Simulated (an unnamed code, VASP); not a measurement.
# CdSe (Cadmoselite): VASP beside the unnamed code

Wanted: the spread between two codes on one cell, functional and k mesh. The cell is taken from a series of runs on this material, whose earlier steps may have relaxed, scaled, displaced or heated it; both programs get it as it stands.

Method: plane waves, with VASP 6.6.1 beside it; HSE06 with D3(BJ), in the unnamed code.

## 1. The structure

Symmetry: P6_3mc, No. 186, hexagonal system. Conventional cell: a = 4.320 Å, b = 4.320 Å, c = 7.035 Å, α = 90.00°, β = 90.00°, γ = 120.00°. Nearest to Cd lie 4 Se at 2.64 to 2.65 Å. Nearest to Se lie 4 Cd at 2.64 to 2.65 Å. Farther neighbours and most contacts between anions are not listed.

## 2. VASP: single point, HSE06 with D3(BJ)

With cell and atoms fixed, the geometry can't cause a difference; cores, projectors, grids and the points listed under the comparison can.

Lines of VASP's logs that name or quote its potential files are left out.

The run reads the wave functions of an earlier VASP run, which isn't shown here.

INCAR

```
SYSTEM = CdSe
PREC = Accurate
ENCUT = 400
EDIFF = 1E-06
NELM = 100
ISMEAR = 0
SIGMA = 0.01
LREAL = .FALSE.
ALGO = Normal
LHFCALC = .TRUE.
AEXX = 0.25
GGA = PE
HFSCREEN = 0.208
IVDW = 12
VDW_S6 = 1
VDW_S8 = 2.31
VDW_A1 = 0.383
VDW_A2 = 5.685
LASPH = .TRUE.
NBANDS = 24
PRECFOCK = Fast
LORBIT = 11
LWAVE = .FALSE.
LCHARG = .FALSE.
KPAR = 4
NCORE = 2
ISIF = 2
```

POSCAR

```
CdSe
1.0
    4.3201245967      0.0000000000      0.0000000000
   -2.1600622983      3.7413376482      0.0000000000
    0.0000000000      0.0000000000      7.0351418541
Cd Se
2 2
Direct
    0.3333333333      0.6666666667      0.0044313481
    0.6666666667      0.3333333333      0.5044313481
    0.3333333333      0.6666666667      0.3805686519
    0.6666666667      0.3333333333      0.8805686519
```

KPOINTS

```
Automatic mesh
0
Gamma
4 4 3
0 0 0
```

Potentials, in the order of the species: Cd and Se (PBE family, release 64).

Command:

```bash
> mpirun -np 8 vasp_std
```

Numbers of over 12 decimals in the logs are rounded to 6 here.

Output:

```text
[banner, memory and clock lines left out]
running    8 mpi-ranks, on    1 nodes
 distrk:  each k-point on    2 cores,    4 groups
 distr:  one band on    2 cores,    1 groups

 POSCAR found type information on POSCAR CdSe
 POSCAR found :  2 types and       4 ions
 LDA part: xc-table for (Slater+PW92), standard interpolation
 found WAVECAR, reading the header
 POSCAR, INCAR and KPOINTS ok, starting setup
 FFT: planning ... GRIDC
 FFT: planning ... GRID_SOFT
 FFT: planning ... GRID
 reading WAVECAR
 the WAVECAR file was read successfully
 initial charge from wavefunction
 entering main loop
       N       E                     dE             d eps       ncg     rms          rms(c)
DAV:   1    -0.136378178204E+02   -0.13638E+02   -0.10214E+00   392   0.792E+00    0.293E+00
DAV:   2    -0.136474640716E+02   -0.96463E-02   -0.83480E-02   424   0.302E+00    0.176E+00
DAV:   3    -0.136446706245E+02    0.27934E-02   -0.62862E-03   448   0.805E-01    0.107E+00
DAV:   4    -0.136439195258E+02    0.75110E-03   -0.93868E-04   456   0.247E-01    0.637E-01
DAV:   5    -0.136437317664E+02    0.18776E-03   -0.21691E-04   440   0.931E-02    0.373E-01
DAV:   6    -0.136436763558E+02    0.55411E-04   -0.36968E-05   456   0.418E-02    0.215E-01
DAV:   7    -0.136436563161E+02    0.20040E-04   -0.71178E-06   440   0.202E-02    0.123E-01
DAV:   8    -0.136436496642E+02    0.66519E-05   -0.31198E-06   440   0.124E-02    0.702E-02
DAV:   9    -0.136436477988E+02    0.18654E-05   -0.11874E-06   360   0.742E-03    0.401E-02
DAV:  10    -0.136436473346E+02    0.46420E-06   -0.49440E-07   288   0.491E-03
   1 F= -.15222432E+02 E0= -.15222432E+02  d E =-.331904E-17
```

From OUTCAR (step 2):

```text
ion  position               nearest neighbor table
   1  0.333  0.667  0.004-   4 2.64   4 2.64   4 2.64   3 2.65
   2  0.667  0.333  0.504-   3 2.64   3 2.64   3 2.64   4 2.65
   3  0.333  0.667  0.381-   2 2.64   2 2.64   2 2.64   1 2.65
   4  0.667  0.333  0.881-   1 2.64   1 2.64   1 2.64   2 2.65

  LATTYP: Found a hexagonal cell.
 ALAT       =     4.3201245967
 C/A-ratio  =     1.6284580911

 Subroutine GETGRP returns: Found 12 space group operations
 (whereof  6 operations were pure point group operations)

The static configuration has the point symmetry C_3v.
 The point group associated with its full space group is C_6v.

 Found      8 irreducible k-points:

   k-points           NKPTS =      8   k-points in BZ     NKDIM =     48   number of bands    NBANDS=     24

   dimension x,y,z NGX =    28 NGY =   28 NGZ =   48
   dimension x,y,z NGXF=    56 NGYF=   56 NGZF=   96

   ENCUT  =  400.0 eV  29.40 Ry    5.42 a.u.   7.05  7.05 11.47*2*pi/ulx,y,z

   NELECT =      36.0000    total number of electrons

 k-points in reciprocal lattice and weights: Automatic mesh
   0.00000000  0.00000000  0.00000000       0.021
   0.25000000  0.00000000  0.00000000       0.125
   0.50000000  0.00000000  0.00000000       0.062
   0.25000000  0.25000000  0.00000000       0.125
   0.00000000  0.00000000  0.33333333       0.042
   0.25000000  0.00000000  0.33333333       0.250
   0.50000000  0.00000000  0.33333333       0.125
   0.25000000  0.25000000  0.33333333       0.250

  exchange ACFDT corr.  =         0.00000000  see jH, gK, PRB 81, 115126

 average (electrostatic) potential at core
       1 -33.6140       2 -33.6140       3 -52.7704       4 -52.7704

 E-fermi :   0.3237

 k-point     1 :       0.0000    0.0000    0.0000
  band No.  band energies     occupation
    ...
     14      -0.5399      2.00000
     15      -0.5399      2.00000
     16       0.2365      2.00000
     17       0.2672      2.00000
     18       0.2672      2.00000
     19       1.8654      0.00000
     20       3.4338      0.00000
     21       7.1581      0.00000
     22       7.1581      0.00000
     23       7.4850      0.00000
    ...

 k-point     2 :       0.2500    0.0000    0.0000
  band No.  band energies     occupation
    ...
     14      -2.3407      2.00000
     15      -1.9072      2.00000
     16      -1.1659      2.00000
     17      -0.2536      2.00000
     18      -0.1366      2.00000
     19       3.8016      0.00000
     20       4.7292      0.00000
     21       6.4246      0.00000
     22       7.2022      0.00000
     23       7.7749      0.00000
    ...

 k-point     3 :       0.5000    0.0000    0.0000
  band No.  band energies     occupation
    ...
     14      -3.5296      2.00000
     15      -2.5136      2.00000
     16      -1.6829      2.00000
     17      -1.1105      2.00000
     18      -0.5258      2.00000
     19       4.4893      0.00000
     20       4.5235      0.00000
     21       5.9309      0.00000
     22       7.5579      0.00000
     23       7.7487      0.00000
    ...

 Edisp (eV)   -1.57878

  Total      -1.02215    -1.02215    -1.07967    -0.00000    -0.00000    -0.00000
  in kB     -14.40215   -14.40215   -15.21266    -0.00000    -0.00000    -0.00000
  external pressure =      -14.67 kB  Pullay stress =        0.00 kB

  energy-cutoff  :      400.00
  volume of cell :      113.71
      direct lattice vectors                 reciprocal lattice vectors
     4.320124597  0.000000000  0.000000000     0.231474805  0.133642041  0.000000000
    -2.160062298  3.741337648  0.000000000     0.000000000  0.267284082  0.000000000
     0.000000000  0.000000000  7.035141854     0.000000000  0.000000000  0.142143545

 POSITION                                       TOTAL-FORCE (eV/Angst)
 -----------------------------------------------------------------------------------
     -0.00000      2.49423      0.03118        -0.000000      0.000000      0.014487
      2.16006      1.24711      3.54875         0.000000     -0.000000      0.014487
     -0.00000      2.49423      2.67735        -0.000000     -0.000000     -0.014487
      2.16006      1.24711      6.19493        -0.000000      0.000000     -0.014487
 -----------------------------------------------------------------------------------
    total drift:                               -0.000013      0.000012     -0.000263

  FREE ENERGIE OF THE ION-ELECTRON SYSTEM (eV)
  ---------------------------------------------------
  free  energy   TOTEN  =       -15.2224316633 eV

  energy  without entropy=      -15.2224316633  energy(sigma->0) =      -15.22243166

 total charge
# of ion       s       p       d       tot
------------------------------------------
    1        0.411   0.305   9.594  10.310
    2        0.411   0.305   9.594  10.310
    3        1.448   2.461   0.019   3.928
    4        1.448   2.461   0.019   3.928
--------------------------------------------------
tot          3.718   5.531  19.228  28.476

[... 3 further parts left out ...]
```

The k-mesh is coarse for exact exchange; levels may shift by about 0.1 eV on a finer one.

## 3. The unnamed code: single point, HSE06 with D3(BJ)

Unnamed-code runs on PAW files that the input asks for by source.

The same cell, functional and mesh now go to the unnamed code, which takes its cutoff from its data sets.

input.yaml

```yaml
crystal:
  lattice:
    - [4.3201245967, 0.0, 0.0]
    - [-2.1600622983, 3.7413376482, 0.0]
    - [0.0, 0.0, 7.0351418541]
  atoms:
    - { symbol: Cd, position: [0.3333333333, 0.6666666667, 0.0044313481] }
    - { symbol: Cd, position: [0.6666666667, 0.3333333333, 0.5044313481] }
    - { symbol: Se, position: [0.3333333333, 0.6666666667, 0.3805686519] }
    - { symbol: Se, position: [0.6666666667, 0.3333333333, 0.8805686519] }
kpoints:
  mp_grid: { grid: [4, 4, 3] }
hamiltonian:
  xc: hse06
  pseudopotentials: { kind: paw, source: dft }
  dispersion: d3bj
scf:
  occupations: { method: fixed }
  n_extra_bands: 5
  convergence: { dr2_threshold: 1.0e-09 }
output:
  eigenvalues: true
```

Command:

```bash
> dft run input.yaml --threads 8 --pin off --max-ram 18432MiB --backend cpu --events-out ev --progress --plain --runs-dir out
```

Output:

```text
scf.n_extra_bands = 5 over 36 filled bands (N_el = 72.0): the run solves 41 bands
Engine: dft, aarch64-unknown-linux-gnu
Pseudopotentials: kind: paw
Pseudopotential: Cd, paw, valence charge 20, recommended cutoff 520 eV (normal), Cd.paw
Pseudopotential: Se, paw, valence charge 16, recommended cutoff 580 eV (normal), Se.paw
Functional definition: HSE06
  parameter a = 0.25
  parameter omega = 0.11/bohr
  exchange = pbe_x - a*pbe_x_sr(omega) + a*exact_x_sr(omega)
  correlation = pbe_c
davidson cushion auto → on  (no smearing: the cushion is to keep the highest requested band from converging to the state above it; pin scf.eigensolver.cushion to override)
Crystal: 4 atoms, lattice volume = 113.709 Å³
Basis set: ecut = 580 eV, 3657 PW (Γ)
Bands: 41, of which v1, the nominal top of the filled ones, is band 36 counted from 1 (35 counted from 0)
Symmetry: 12 space group operations
Space group: P63mc (ITA 186), of the structure as read, at distance tolerance 4.8e-5 Å
k-points: 8 of 48 (time reversal used)
Non-local potential: Cd, projectors of the file, l = 0: 3, l = 1: 3, l = 2: 2, l = 3: 2
Non-local potential: Se, projectors of the file, l = 0: 2, l = 1: 2, l = 2: 3, l = 3: 1
PAW form: soft (Blöchl's): semilocal exchange-correlation on the pseudo side does not see the compensation charge
PAW frozen core: Cd, regenerated for the run's functional, and the local potential with it (the file was generated under x = pbe(κ = 0.804, μ = 0.219515), c = pbe(β = 0.066725))
PAW frozen core: Se, regenerated for the run's functional, and the local potential with it (the file was generated under x = pbe(κ = 0.804, μ = 0.219515), c = pbe(β = 0.066725))
PAW one-centre angular grid: Cd, 590 points (default); XC on 64 Gauss nodes
PAW one-centre angular grid: Se, 590 points (default); XC on 64 Gauss nodes
Initial density: superposition of atomic densities (chi_scale 0.1, normalization cell, long waves kept (reshape's long-wave potential 0.00 eV rms))
Initial wavefunctions: pseudopotential atomic-orbital guess
Functional: x = pbe(κ = 0.804, μ = 0.219515), c = pbe(β = 0.066725), warm-up for x = pbe(κ = 0.804, μ = 0.219515) + 0.25 (exact − pbe) at short range (hse, ω = 0.207870 Å⁻¹), c = pbe(β = 0.066725); HSE06 as pw.x's `hse` composes it (authors' and Libxc's form: `xc: wpbeh`)
SCF iter   1: F=—  HF=-27455.303616 eV  |F-HF|=—  |Δ(HF+E_count)|=         —  Δρ=5.84e-2  dr2=3.73e0  ethr=1.00e-1  ⟨swp⟩=7.1  Hψ=928  notcnv=0
preconditioner: auto → none  [insulator: Δε(μ)=0.293 eV  Ē_g=11.893 eV  n_scr=34 (ndim 8)  ℏωp=20.9 eV  f_vac=0.166]
SCF iter   2: F=—  HF=-27454.260828 eV  |F-HF|=—  |Δ(HF+E_count)|=    1.04e0  Δρ=2.69e-2  dr2=6.06e-1  ethr=5.18e-3  ⟨swp⟩=4.2  Hψ=961  notcnv=0  defer=5
iter 3 solved again at ethr=7.99e-5 eV; its pass at ethr=8.42e-4 eV (dr2=5.75e-2 eV) is discarded
SCF iter   3: F=—  HF=-27454.087054 eV  |F-HF|=—  |Δ(HF+E_count)|=   1.74e-1  Δρ=9.82e-3  dr2=5.69e-2  ethr=7.99e-5  ⟨swp⟩=2.1  Hψ=1613  notcnv=0  defer=1
SCF iter   4: F=—  HF=-27454.077327 eV  |F-HF|=—  |Δ(HF+E_count)|=   9.73e-3  Δρ=6.44e-4  dr2=4.57e-4  ethr=7.90e-5  ⟨swp⟩=3.1  Hψ=815  notcnv=0
SCF iter   5: F=—  HF=-27454.076843 eV  |F-HF|=—  |Δ(HF+E_count)|=   4.84e-4  Δρ=2.69e-4  dr2=5.14e-5  ethr=6.34e-7  ⟨swp⟩=4.0  Hψ=1082  notcnv=0
SCF iter   6: F=-27454.076807 eV  HF=-27454.076830 eV  |F-HF|=2.29e-5  |Δ(HF+E_count)|=   1.32e-5  Δρ=2.15e-4  dr2=2.41e-5  ethr=7.14e-8  ⟨swp⟩=4.0  Hψ=1144  notcnv=0
SCF 1 stopped early in 6 iterations: F = -27454.076807 eV  dr2 = 2.41e-5
  greatest PAW one-centre occupation: 0.999 electrons in one spin orbital (limit 2), on the Cd atom at site 1 (counted from 0), in its partial waves of l = 0
Initial density: handed on by an earlier stage of this run
Initial wavefunctions: those handed on with the density
Functional: x = pbe(κ = 0.804, μ = 0.219515) + 0.25 (exact − pbe) at short range (hse, ω = 0.207870 Å⁻¹), c = pbe(β = 0.066725); HSE06 as pw.x's `hse` composes it (authors' and Libxc's form: `xc: wpbeh`)
Exchange kernel: α = 0.2500, screened, ω = 0.2079 Å⁻¹, Wigner–Seitz truncation, v(0) = 1040.5986 eV·Å³, q-mesh 4×4×3, nearest image of the exchange supercell L = 17.28 Å, pair-density grid 20×20×36, without the augmentation charges, whose exchange is taken in its separable form by FFT convolution over the k-point mesh (sized by the pseudopotential files, 30×30×60 at the most), smooth part of the exact exchange by density-matrix convolution
Frozen-core exchange: fock
SCF iter   1: F=—  HF=-27464.723589 eV  |F-HF|=—  |Δ(HF+E_count)|=         —  Δρ=6.44e-3  dr2=3.77e-2  ethr=3.35e-7  ⟨swp⟩=7.2  Hψ=1774  notcnv=0
preconditioner: auto → none  [insulator: Δε(μ)=1.544 eV  Ē_g=12.950 eV  n_scr=34 (ndim 8)  ℏωp=20.9 eV  f_vac=0.204]
SCF iter   2: F=—  HF=-27464.706449 eV  |F-HF|=—  |Δ(HF+E_count)|=   1.71e-2  Δρ=1.75e-3  dr2=3.33e-3  ethr=3.35e-7  ⟨swp⟩=4.1  Hψ=1380  notcnv=0
SCF iter   3: F=—  HF=-27464.723815 eV  |F-HF|=—  |Δ(HF+E_count)|=   1.74e-2  Δρ=1.40e-3  dr2=1.59e-3  ethr=3.35e-7  ⟨swp⟩=4.2  Hψ=1320  notcnv=0
SCF iter   4: F=—  HF=-27464.723609 eV  |F-HF|=—  |Δ(HF+E_count)|=   2.07e-4  Δρ=3.30e-4  dr2=1.03e-4  ethr=3.35e-7  ⟨swp⟩=3.0  Hψ=1040  notcnv=0
SCF iter   5: F=—  HF=-27464.723950 eV  |F-HF|=—  |Δ(HF+E_count)|=   3.41e-4  Δρ=1.42e-4  dr2=2.52e-5  ethr=7.07e-8  ⟨swp⟩=3.6  Hψ=1061  notcnv=0
SCF iter   6: F=-27464.723940 eV  HF=-27464.723940 eV  |F-HF|=1.50e-7  |Δ(HF+E_count)|=   9.46e-6  Δρ=1.44e-5  dr2=4.29e-6  ethr=2.93e-8  ⟨swp⟩=3.0  Hψ=911  notcnv=0
SCF 2 stopped early in 6 iterations: F = -27464.723940 eV  dr2 = 4.29e-6
  greatest PAW one-centre occupation: 1.000 electrons in one spin orbital (limit 2), on the Cd atom at site 1 (counted from 0), in its partial waves of l = 0
hybrid outer 1: dexx = +2.149e-2 eV, tail = 5.18e-5 eV
Exchange kernel: α = 0.2500, screened, ω = 0.2079 Å⁻¹, Wigner–Seitz truncation, v(0) = 1040.5986 eV·Å³, q-mesh 4×4×3, nearest image of the exchange supercell L = 17.28 Å, pair-density grid 20×20×36, without the augmentation charges, whose exchange is taken in its separable form by FFT convolution over the k-point mesh (sized by the pseudopotential files, 30×30×60 at the most), smooth part of the exact exchange by density-matrix convolution
Frozen-core exchange: fock
SCF iter   1: F=—  HF=-27464.724523 eV  |F-HF|=—  |Δ(HF+E_count)|=         —  Δρ=6.87e-5  dr2=3.93e-6  ethr=3.60e-7  ⟨swp⟩=3.1  Hψ=799  notcnv=0
preconditioner: auto → none  [insulator: Δε(μ)=1.594 eV  Ē_g=12.896 eV  n_scr=34 (ndim 8)  ℏωp=20.9 eV  f_vac=0.208]
iter 2 solved again at ethr=9.12e-11 eV; its pass at ethr=4.67e-9 eV (dr2=6.57e-8 eV) is discarded
SCF iter   2: F=—  HF=-27464.724521 eV  |F-HF|=—  |Δ(HF+E_count)|=   1.57e-6  Δρ=1.74e-5  dr2=1.54e-7  ethr=9.12e-11  ⟨swp⟩=3.2  Hψ=1897  notcnv=0
SCF iter   3: F=—  HF=-27464.724522 eV  |F-HF|=—  |Δ(HF+E_count)|=   7.00e-7  Δρ=4.74e-6  dr2=2.52e-8  ethr=9.12e-11  ⟨swp⟩=4.6  Hψ=1150  notcnv=0
SCF iter   4: F=—  HF=-27464.724522 eV  |F-HF|=—  |Δ(HF+E_count)|=   3.04e-8  Δρ=1.25e-6  dr2=1.36e-9  ethr=2.70e-11  ⟨swp⟩=4.0  Hψ=1019  notcnv=0
SCF iter   5: F=-27464.724522 eV  HF=-27464.724522 eV  |F-HF|=2.18e-10  |Δ(HF+E_count)|=   7.60e-9  Δρ=4.81e-7  dr2=3.38e-10  ethr=2.94e-12 (applied; sched 1.05e-12)  ⟨swp⟩=4.9  Hψ=1030  notcnv=0
SCF 3 converged in 5 iterations: F = -27464.724522 eV  dr2 = 3.38e-10
hybrid outer 2: dexx = +1.123e-6 eV, tail = 2.65e-8 eV, Δε = 7.43e-3 eV (about 1.79e-4 eV left of the loop's levels)
the search or the solves at the SCF's close seem to have found levels that the self-consistency loop had missed (the run counts 1). By its estimate they hold under 1e-12 electrons; where the run keeps them, the occupations were computed again with them
hybrid SCF converged: 2 outer / 11 inner (+6 warm-up), last move |dexx| = 1.12e-6 eV, tail = 2.65e-8 eV
Stability not checked: this state was not tested for a lower state beside it, because the functional holds exact exchange (a hybrid, or Hartree-Fock), whose exchange loop this test does not read (fock_operator; see scf.lower_state_search)
Free energy (F): -27464.724523 eV
Frozen-core exchange: fock
Harris-Foulkes:  -27464.724523 eV  (|F-HF|=2.18e-10)
Internal energy: -27464.724523 eV  (E = F + TS)
E sigma→0 (E₀):  -27464.724523 eV
Fermi energy:    7.049607 eV
--- Per-component energies (eV) ---
  E_band       = -1976.377949
  E_kinetic    = 1807.281797
  E_local      = -16463.736212  (includes V_loc(G=0)·N_el)
  E_nonlocal   = 1926.039464
  E_hartree    = 5628.244178
  E_xc         = -598.582513
  E_vxc        = -619.203365  (∫ρ·V_xc dr)
  E_exx        = -313.300102  (= α·E_x^exact, valence–valence)
  E_paw        = -11151.956549  (= ΣΔE_a)
  E_vpaw       = 743.352856  (= ΣTr[D̂ρ^β])
  E_aug_tail   = -0.000363  (compensation charges beyond the density's cutoff)
  E_ewald      = -8293.793817
  E_disp       = -1.579100  (pairwise vdW)
  E_core_change = -3.341306  (= ΣΔE_core)
  E_smearing   = -0.000000  (= −TS)
  E_closure    = -0.000000  (closes the sum)
  Σ components = -27464.724523   (vs F -27464.724523, Δ=-3.64e-12)
--- Band table (eV; the first three rows and the last of 8) ---
  k-point 0: bands = [... 32 lower, 6.2420, 7.0182, 7.0496, 7.0496, 8.6437, 10.2085, 13.9389, 13.9389, ... 1 higher]
  k-point 1: bands = [... 32 lower, 6.4313, 6.4313, 6.8341, 6.8341, 9.9888, 10.3644, 13.6829, 14.1005, ... 1 higher]
  k-point 2: bands = [... 32 lower, 4.8760, 5.6154, 6.5276, 6.6453, 10.5758, 11.5043, 13.1904, 13.9756, ... 1 higher]
  k-point 7: bands = [... 32 lower, 4.6069, 5.1895, 5.3459, 6.0050, 11.6292, 12.2483, 13.3393, 13.7003, ... 1 higher]
```

Wall time 10 s (8 threads of Arm Neoverse V2, shared host); peak memory 2.8 GiB.

Reading the cycles: dr2 is the Hartree energy of the density residual (eV), the measure of convergence; HF is the Harris–Foulkes estimate of the energy, which meets the free energy F at convergence.

## 4. Side by side

Known differences besides the potentials themselves: exact exchange at q = 0 is treated differently, which shows on coarse meshes; VASP keeps PBE cores, the unnamed code makes them for the functional; fixed occupations in the unnamed code, narrow Gaussian smearing in VASP; the data sets hold 72 valence electrons in the unnamed code (on PAW files that the input asks for by source) and 36 in VASP; the cutoff is 580 eV in the unnamed code and 400 eV in VASP; VASP takes a coarser grid for exact exchange (PRECFOCK = Fast). Total energies have different zeros and are not compared.

Both answers:

```csv
quantity,unnamed code,VASP,difference
gap on the k mesh (eV),1.594,1.598,-0.004
```

A gap on the mesh is an upper bound, since the band edges may lie between its points.

## 5. Results

| Item | Value |
| --- | --- |
| difference in gap on the k mesh (single point, HSE06 with D3(BJ)) | -0.0041 eV |

What this shows: The difference in gap on the k mesh is -0.0041 eV (single point, HSE06 with D3(BJ)), within the 0.08 eV picked in this series as the mark of a large difference. The data sets hold unlike numbers of valence electrons (72 in the unnamed code and 36 in VASP), so part of the differences may come from the potentials. How closely two codes agree says nothing of how well the functional describes the real material.

[Lines on the potential files, build, host, timing and source positions are cut from VASP's logs without a mark.]

[Logs are printed without paths, hosts, clocks, repeated set-up lines and the standing remarks that a program may print on its own settings, such as how far it seeks lower states.]

[Hosts, paths, dates, database ids (printed as entryN), source tags and the programs' standing remarks are cut or masked in the printed files.]

[VASP runs that did not converge can be left out without a line of their own.]
